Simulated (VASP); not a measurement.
**RhPb: cell size against the level of theory**

How close do the usual functionals, with and without dispersion, come to the cell of RhPb? The levels: LDA, PBEsol, r2SCAN, r2SCAN + rVV10, rev-vdW-DF2, AM05, SCAN and PBEsol + D3(BJ). The start is a cell from a database of measured crystal structures.

Calculated with VASP 6.6.1; LDA; plane waves and PAW (Rh_pv, Pb_d), in the first sound run; inputs show where later runs differ.

### 1. Starting point

Before any relaxation, the start is as follows. It takes space group P6/mmm (No. 191, hexagonal). Conventional cell: a = 5.678 Å, b = 5.678 Å, c = 4.428 Å, α = 90.00°, β = 90.00°, γ = 120.00°. Nearest to Rh lie 6 Pb at 2.75 to 2.84 Å and 4 Rh at 2.84 Å. Nearest to Pb lie 6 Rh at 2.75 Å. Nearest to Pb lie 6 Rh at 2.84 Å. Farther neighbours are not listed.

Structure file:

```cif
data_structure
_symmetry_space_group_name_H-M 'P6/mmm'
_symmetry_Int_Tables_number 191
_cell_length_a 5.6780
_cell_length_b 5.6780
_cell_length_c 4.4280
_cell_angle_alpha 90.000
_cell_angle_beta 90.000
_cell_angle_gamma 120.000
_cell_volume 123.63
loop_
_atom_site_label
_atom_site_type_symbol
_atom_site_symmetry_multiplicity
_atom_site_Wyckoff_symbol
_atom_site_fract_x
_atom_site_fract_y
_atom_site_fract_z
_atom_site_occupancy
Rh1 Rh 3 f 0.50000 0.00000 0.00000 1
Pb1 Pb 2 d 0.33333 0.66667 0.50000 1
Pb2 Pb 1 a 0.00000 0.00000 0.00000 1
```

### 2. Relaxation with LDA

The start need not lie at this functional's minimum. ISIF = 3 frees volume, shape and positions, and EDIFFG sets the threshold on forces and stress at which the search stops. LDA, the lowest rung, knows the local density alone.

Input file INCAR:

```
SYSTEM = RhPb
PREC = Accurate
ENCUT = 520
EDIFF = 1E-06
NELM = 100
ISMEAR = -1
SIGMA = 0.05
LREAL = .FALSE.
ALGO = Normal
GGA = CA
NBANDS = 53
LASPH = .TRUE.
LORBIT = 11
LWAVE = .FALSE.
LCHARG = .FALSE.
KPAR = 4
IBRION = 2
NSW = 60
ISIF = 3
EDIFFG = -0.01
```

Input file POSCAR:

```
RhPb
1.0
    5.6780000000      0.0000000000      0.0000000000
   -2.8390000000      4.9172922427      0.0000000000
    0.0000000000      0.0000000000      4.4280000000
Rh Pb
3 3
Direct
    0.5000000000      0.0000000000      0.0000000000
    0.5000000000      0.5000000000      0.0000000000
    0.0000000000      0.5000000000      0.0000000000
    0.3333333333      0.6666666667      0.5000000000
    0.6666666667      0.3333333333      0.5000000000
    0.0000000000      0.0000000000      0.0000000000
```

Input file KPOINTS:

```
Automatic mesh
0
Gamma
5 5 5
0 0 0
```

Potentials, in the order of the species: Rh_pv and Pb_d (PBE family, release 64).

Command:

```
$ mpirun -np 4 vasp_std
```

The program printed:

```text
[banner, memory and clock lines left out]
running    4 mpi-ranks, on    1 nodes
 distrk:  each k-point on    1 cores,    4 groups
 distr:  one band on    1 cores,    1 groups

 POSCAR found type information on POSCAR RhPb
 POSCAR found :  2 types and       6 ions
|                                                                             |
|               ----> ADVICE to this user running VASP <----                  |
|                                                                             |
|     You enforced a specific xc type in the INCAR file but a different       |
|     [... a line on the potential file left out ...]
|     I HOPE YOU KNOW WHAT YOU ARE DOING!                                     |
|                                                                             |

 LDA part: xc-table for (Slater(with rela. corr.)+CA(PZ))
 , standard interpolation
 POSCAR, INCAR and KPOINTS ok, starting setup
 FFT: planning ... GRIDC
 FFT: planning ... GRID_SOFT
 FFT: planning ... GRID
 WAVECAR not read
 entering main loop
       N       E                     dE             d eps       ncg     rms          rms(c)
DAV:   1     0.125664754018E+04    0.12566E+04   -0.45832E+04  1630   0.208E+03
DAV:   2     0.963151302809E+02   -0.11603E+04   -0.11305E+04  1606   0.628E+02
DAV:   3    -0.339138892855E+02   -0.13023E+03   -0.12336E+03  1717   0.230E+02
DAV:   4    -0.408918908887E+02   -0.69780E+01   -0.68437E+01  2028   0.537E+01
DAV:   5    -0.411316033791E+02   -0.23971E+00   -0.23951E+00  2163   0.979E+00    0.134E+01
DAV:   6    -0.398418792186E+02    0.12897E+01   -0.20164E+00  1934   0.115E+01    0.574E+00
DAV:   7    -0.395371982839E+02    0.30468E+00   -0.89302E-01  1993   0.676E+00    0.194E+00
DAV:   8    -0.395115709280E+02    0.25627E-01   -0.20188E-01  1844   0.333E+00    0.515E-01
DAV:   9    -0.395065881317E+02    0.49828E-02   -0.25427E-02  1880   0.160E+00    0.109E-01
DAV:  10    -0.395066186896E+02   -0.30558E-04   -0.26537E-03  2064   0.558E-01    0.541E-02
DAV:  11    -0.395066063385E+02    0.12351E-04   -0.28940E-04  2070   0.115E-01    0.113E-02
DAV:  12    -0.395066059548E+02    0.38369E-06   -0.23322E-05  1827   0.488E-02    0.697E-03
DAV:  13    -0.395066063761E+02   -0.42132E-06   -0.26261E-06  1416   0.117E-02
   1 F= -.39506606E+02 E0= -.39497081E+02  d E =-.395066E+02
 curvature:   0.00 expect dE= 0.000E+00 dE for cont linesearch  0.000E+00
 trial: gam= 0.00000 g(F)=  0.280E-47 g(S)=  0.145E+00 ort = 0.000E+00 (trialstep = 0.100E+01)
 search vector abs. value=  0.145E+00
 bond charge predicted
       N       E                     dE             d eps       ncg     rms          rms(c)
DAV:   1    -0.456356752435E+02   -0.61291E+01   -0.11741E+02  1909   0.981E+01    0.203E+01
DAV:   2    -0.410819657334E+02    0.45537E+01   -0.33612E+01  1678   0.412E+01    0.759E+00
DAV:   3    -0.395774623740E+02    0.15045E+01   -0.50315E+00  1951   0.187E+01    0.246E+00
DAV:   4    -0.394755993282E+02    0.10186E+00   -0.61474E-01  2028   0.604E+00    0.120E+00
DAV:   5    -0.394718023684E+02    0.37970E-02   -0.48389E-02  1798   0.159E+00    0.736E-01
DAV:   6    -0.394697438390E+02    0.20585E-02   -0.14813E-02  2084   0.779E-01    0.839E-02
DAV:   7    -0.394697889714E+02   -0.45132E-04   -0.16773E-03  2105   0.279E-01    0.434E-02
DAV:   8    -0.394697554050E+02    0.33566E-04   -0.14331E-04  1921   0.124E-01    0.173E-02
DAV:   9    -0.394697522781E+02    0.31269E-05   -0.18781E-05  2060   0.356E-02    0.541E-03
DAV:  10    -0.394697523690E+02   -0.90891E-07   -0.30628E-06  1300   0.169E-02
   2 F= -.39469752E+02 E0= -.39460694E+02  d E =0.368540E-01
[...]
3 F= -.39536947E+02 E0= -.39527719E+02  d E =-.303409E-01
[...]
4 F= -.39536946E+02 E0= -.39527729E+02  d E =-.303394E-01
 curvature:  -0.18 expect dE=-0.410E-03 dE for cont linesearch -0.481E-05
 ZBRENT: accuracy reached
 trial: gam= 0.02872 g(F)=  0.116E-48 g(S)=  0.222E-02 ort =-0.194E-02 (trialstep = 0.883E+00)
 search vector abs. value=  0.223E-02
 bond charge predicted
       N       E                     dE             d eps       ncg     rms          rms(c)
DAV:   1    -0.395517170964E+02   -0.14771E-01   -0.49671E-01  1914   0.419E+00    0.590E-01
DAV:   2    -0.395419308861E+02    0.97862E-02   -0.22780E-02  1955   0.161E+00    0.338E-01
DAV:   3    -0.395387538068E+02    0.31771E-02   -0.65315E-03  2186   0.699E-01    0.166E-01
DAV:   4    -0.395379603322E+02    0.79347E-03   -0.29231E-03  1989   0.355E-01    0.270E-02
DAV:   5    -0.395379739793E+02   -0.13647E-04   -0.31464E-04  2070   0.191E-01    0.154E-02
DAV:   6    -0.395379746677E+02   -0.68842E-06   -0.24243E-05  1934   0.365E-02    0.571E-03
DAV:   7    -0.395379747766E+02   -0.10881E-06   -0.19048E-06  1035   0.106E-02
   5 F= -.39537975E+02 E0= -.39529030E+02  d E =-.102896E-02
 trial-energy change:   -0.001029  1 .order   -0.000992   -0.001914   -0.000069
 step:   0.9128(harm=  0.9165)  dis= 0.00000  next Energy=   -39.537976 (dE=-0.103E-02)
 reached required accuracy - stopping structural energy minimisation
```

The job ended after 89 s (4 MPI ranks of Intel Xeon 6975P-C (Granite Rapids), shared host; peak memory 1 GiB).

The logs omit lines about the potential files and the build; timing stands in the text.

Parts of OUTCAR (step 2):

```text
ion  position               nearest neighbor table
   1  0.500  0.000  0.000-   4 2.75   5 2.75   4 2.75   5 2.75   6 2.84   6 2.84   2 2.84   2 2.84
                             3 2.84   3 2.84
   2  0.500  0.500  0.000-   4 2.75   5 2.75   4 2.75   5 2.75   3 2.84   3 2.84   6 2.84   1 2.84
                             1 2.84   6 2.84
   3  0.000  0.500  0.000-   4 2.75   5 2.75   4 2.75   5 2.75   2 2.84   2 2.84   6 2.84   6 2.84
                             1 2.84   1 2.84
   4  0.333  0.667  0.500-   3 2.75   3 2.75   1 2.75   1 2.75   2 2.75   2 2.75   5 3.28   5 3.28
                             5 3.28   6 3.96   6 3.96   6 3.96   6 3.96   6 3.96   6 3.96
   5  0.667  0.333  0.500-   3 2.75   3 2.75   1 2.75   1 2.75   2 2.75   2 2.75   4 3.28   4 3.28
                             4 3.28   6 3.96   6 3.96   6 3.96   6 3.96   6 3.96   6 3.96
   6  0.000  0.000  0.000-   1 2.84   1 2.84   3 2.84   3 2.84   2 2.84   2 2.84   5 3.96   4 3.96
                             5 3.96   4 3.96   5 3.96   4 3.96   4 3.96   5 3.96   4 3.96   4 3.96

  LATTYP: Found a hexagonal cell.
 ALAT       =     5.6780000000
 C/A-ratio  =     0.7798520606

 Subroutine GETGRP returns: Found 24 space group operations
 (whereof 24 operations were pure point group operations)

The static configuration has the point symmetry D_6h.

 Found     15 irreducible k-points:

   k-points           NKPTS =     15   k-points in BZ     NKDIM =     15   number of bands    NBANDS=     53

   dimension x,y,z NGX =    42 NGY =   42 NGZ =   36
   dimension x,y,z NGXF=    84 NGYF=   84 NGZF=   72

   ENCUT  =  520.0 eV  38.22 Ry    6.18 a.u.  10.56 10.56  8.23*2*pi/ulx,y,z

   NELECT =      87.0000    total number of electrons

 k-points in reciprocal lattice and weights: Automatic mesh
   0.00000000  0.00000000  0.00000000       0.008
   0.20000000 -0.00000000  0.00000000       0.048
   0.40000000 -0.00000000  0.00000000       0.048
   0.20000000  0.20000000  0.00000000       0.048
   0.40000000  0.20000000  0.00000000       0.048
   0.00000000  0.00000000  0.20000000       0.016
   0.20000000 -0.00000000  0.20000000       0.096
   0.40000000 -0.00000000  0.20000000       0.096
   0.20000000  0.20000000  0.20000000       0.096
[...]
0.20000000  0.20000000  0.40000000       0.096
   0.40000000  0.20000000  0.40000000       0.096

 average (electrostatic) potential at core
       1 -72.2335       2 -72.2335       3 -72.2335       4 -87.7250       5 -87.7250
       6 -87.8678

 E-fermi :   9.2061

 k-point     1 :       0.0000    0.0000    0.0000
  band No.  band energies     occupation
    ...
     39       8.3462      2.00000
     40       8.4275      2.00000
     41       8.4275      2.00000
     42       8.4687      2.00000
     43       8.4687      2.00000
     44       9.3486      0.10928
     45      10.0309      0.00000
     46      11.4624      0.00000
     47      11.4624      0.00000
     48      12.3266      0.00000
    ...

 k-point     2 :       0.2000   -0.0000    0.0000
  band No.  band energies     occupation
    ...
     39       8.1898      2.00000
     40       8.4022      2.00000
     41       8.4496      2.00000
     42       8.6631      1.99996
     43       9.2592      0.51361
     44      10.0611      0.00000
     45      10.0887      0.00000
     46      11.6642      0.00000
     47      11.7007      0.00000
     48      12.4452      0.00000
    ...

 k-point     3 :       0.4000   -0.0000    0.0000
  band No.  band energies     occupation
    ...
     38       7.2723      2.00000
     39       7.7928      2.00000
     40       8.0809      2.00000
     41       8.3853      2.00000
     42       8.4408      2.00000
     43      10.2002      0.00000
     44      10.3799      0.00000
     45      10.6020      0.00000
     46      11.4638      0.00000
     47      12.0435      0.00000
    ...

  Total        0.0359294      0.0359294      0.0525595      0.0000000      0.0000000      0.0000000
  in kB        0.4768762      0.4768762      0.6976002      0.0000000      0.0000000      0.0000000
  external PRESSURE =       0.5504509 kB  Pullay stress =       0.0000000 kB

  energy-cutoff  :      520.00
  volume of cell :      120.71
      direct lattice vectors                 reciprocal lattice vectors
     5.618112559 -0.000000000 -0.000000000     0.177995722  0.102765878 -0.000000000
    -2.809056280  4.865428198 -0.000000000     0.000000000  0.205531756 -0.000000000
     0.000000000  0.000000000  4.416151377     0.000000000  0.000000000  0.226441513

 POSITION                                       TOTAL-FORCE (eV/Angst)
 -----------------------------------------------------------------------------------
      2.80906     -0.00000     -0.00000        -0.000000      0.000000     -0.000000
      1.40453      2.43271     -0.00000        -0.000000      0.000000     -0.000000
     -1.40453      2.43271     -0.00000        -0.000000      0.000000     -0.000000
     -0.00000      3.24362      2.20808        -0.000000     -0.000000      0.000000
      2.80906      1.62181      2.20808         0.000000      0.000000     -0.000000
     -2.80906      4.86543     -0.00000        -0.000000      0.000000     -0.000000
 -----------------------------------------------------------------------------------
    total drift:                                0.000000     -0.000000     -0.000000

  FREE ENERGIE OF THE ION-ELECTRON SYSTEM (eV)
  ---------------------------------------------------
  free  energy   TOTEN  =       -39.5379747766 eV

  energy  without entropy=      -39.5200857669  energy(sigma->0) =      -39.52903027

 reached required accuracy - stopping structural energy minimisation

 total charge
# of ion       s       p       d       tot
------------------------------------------
    1        0.313   6.232   7.351  13.897
    2        0.313   6.232   7.351  13.897
    3        0.313   6.232   7.351  13.897
    4        1.238   1.019   9.871  12.128
    5        1.238   1.019   9.871  12.128
    6        1.265   0.882   9.857  12.004
--------------------------------------------------
tot          4.681  21.616  51.655  77.952

[... 3 further parts left out ...]
```

CONTCAR:

```
RhPb
   1.00000000000000
     5.6181125592500543   -0.0000000000000000   -0.0000000000000000
    -2.8090562796250271    4.8654281976425340   -0.0000000000000000
     0.0000000000000000    0.0000000000000000    4.4161513768906264
  Rh              Pb
     3     3
Direct
     0.5000000000000000    0.0000000000000000    0.0000000000000000
     0.5000000000000000    0.5000000000000000    0.0000000000000000
     0.0000000000000000    0.5000000000000000    0.0000000000000000
     0.3333333332999970    0.6666666667000030    0.5000000000000000
     0.6666666667000030    0.3333333332999970    0.5000000000000000
     0.0000000000000000    1.0000000000000000    0.0000000000000000
```

This run has no spin polarisation. Its electron count is odd, so without a moment it is a metal by construction. The k-mesh is coarse for a metal. The PAW data sets were made with PBE, though LDA sets exist; this is a small mismatch. The run keeps the 24 symmetry operations of its start, so it cannot find a distortion of lower symmetry.

Relaxation path:

```tsv
step	energy less that of the first step (eV)	largest force (eV/Å)	pressure (GPa)	volume (Å³)
1	0.0000	0.0000	-3.12	123.63
2	0.0369	0.0000	5.45	116.59
3	-0.0303	0.0000	0.04	120.72
4	-0.0303	0.0000	0.12	120.66
5	-0.0314	0.0000	0.06	120.71
```

```tsv
conventional cell, symmetrised	before	after	change
a (Å)	5.678	5.618	-1.1 %
b (Å)	5.678	5.618	-1.1 %
c (Å)	4.428	4.416	-0.3 %
volume (Å³/atom)	20.61	20.12	-2.4 %
```

Final coordinates:

```xyz
6
Lattice="5.6181 0.0000 0.0000 -2.8091 4.8654 0.0000 0.0000 0.0000 4.4162" Properties=species:S:1:pos:R:3 pbc="T T T"
Rh    2.8091    0.0000    0.0000
Rh    1.4045    2.4327    0.0000
Rh   -1.4045    2.4327    0.0000
Pb    0.0000    3.2436    2.2081
Pb    2.8091    1.6218    2.2081
Pb    0.0000    0.0000    0.0000
```

This step gave:

* electrons: 87
* bands: 53
* irreducible k points: 15
* symmetry operations: 24
* free energy (TOTEN): -39.54 eV
* energy at zero smearing: -39.53 eV
* Fermi energy: 9.206 eV
* pressure: 0.05505 GPa
* metallic: yes
* SCF cycles over all ionic steps: 44

It ends with forces that vanish by symmetry and a pressure of 0.06 GPa. The volume lies -2.4 % from that of the database's start, which holds the thermal and zero-point expansion of its experiment. The conventional cell has a = 5.618 and c = 4.416 Å.

(Part 1 of 3 ends here.)

[Lines on the potential files, build, host, timing and source positions are cut from VASP's logs without a mark.]

[Logs are printed without paths, hosts, clocks, repeated set-up lines and the standing remarks that a program may print on its own settings, such as how far it seeks lower states.]

[Hosts, paths, dates, database ids (printed as entryN), source tags and the programs' standing remarks are cut or masked in the printed files.]

[A measured line is paired with the nearest computed mode of its activity, which favours agreement.]

[In band tables of VASP the shares of atoms and orbitals are scaled to a sum of 1 inside the atoms' spheres.]
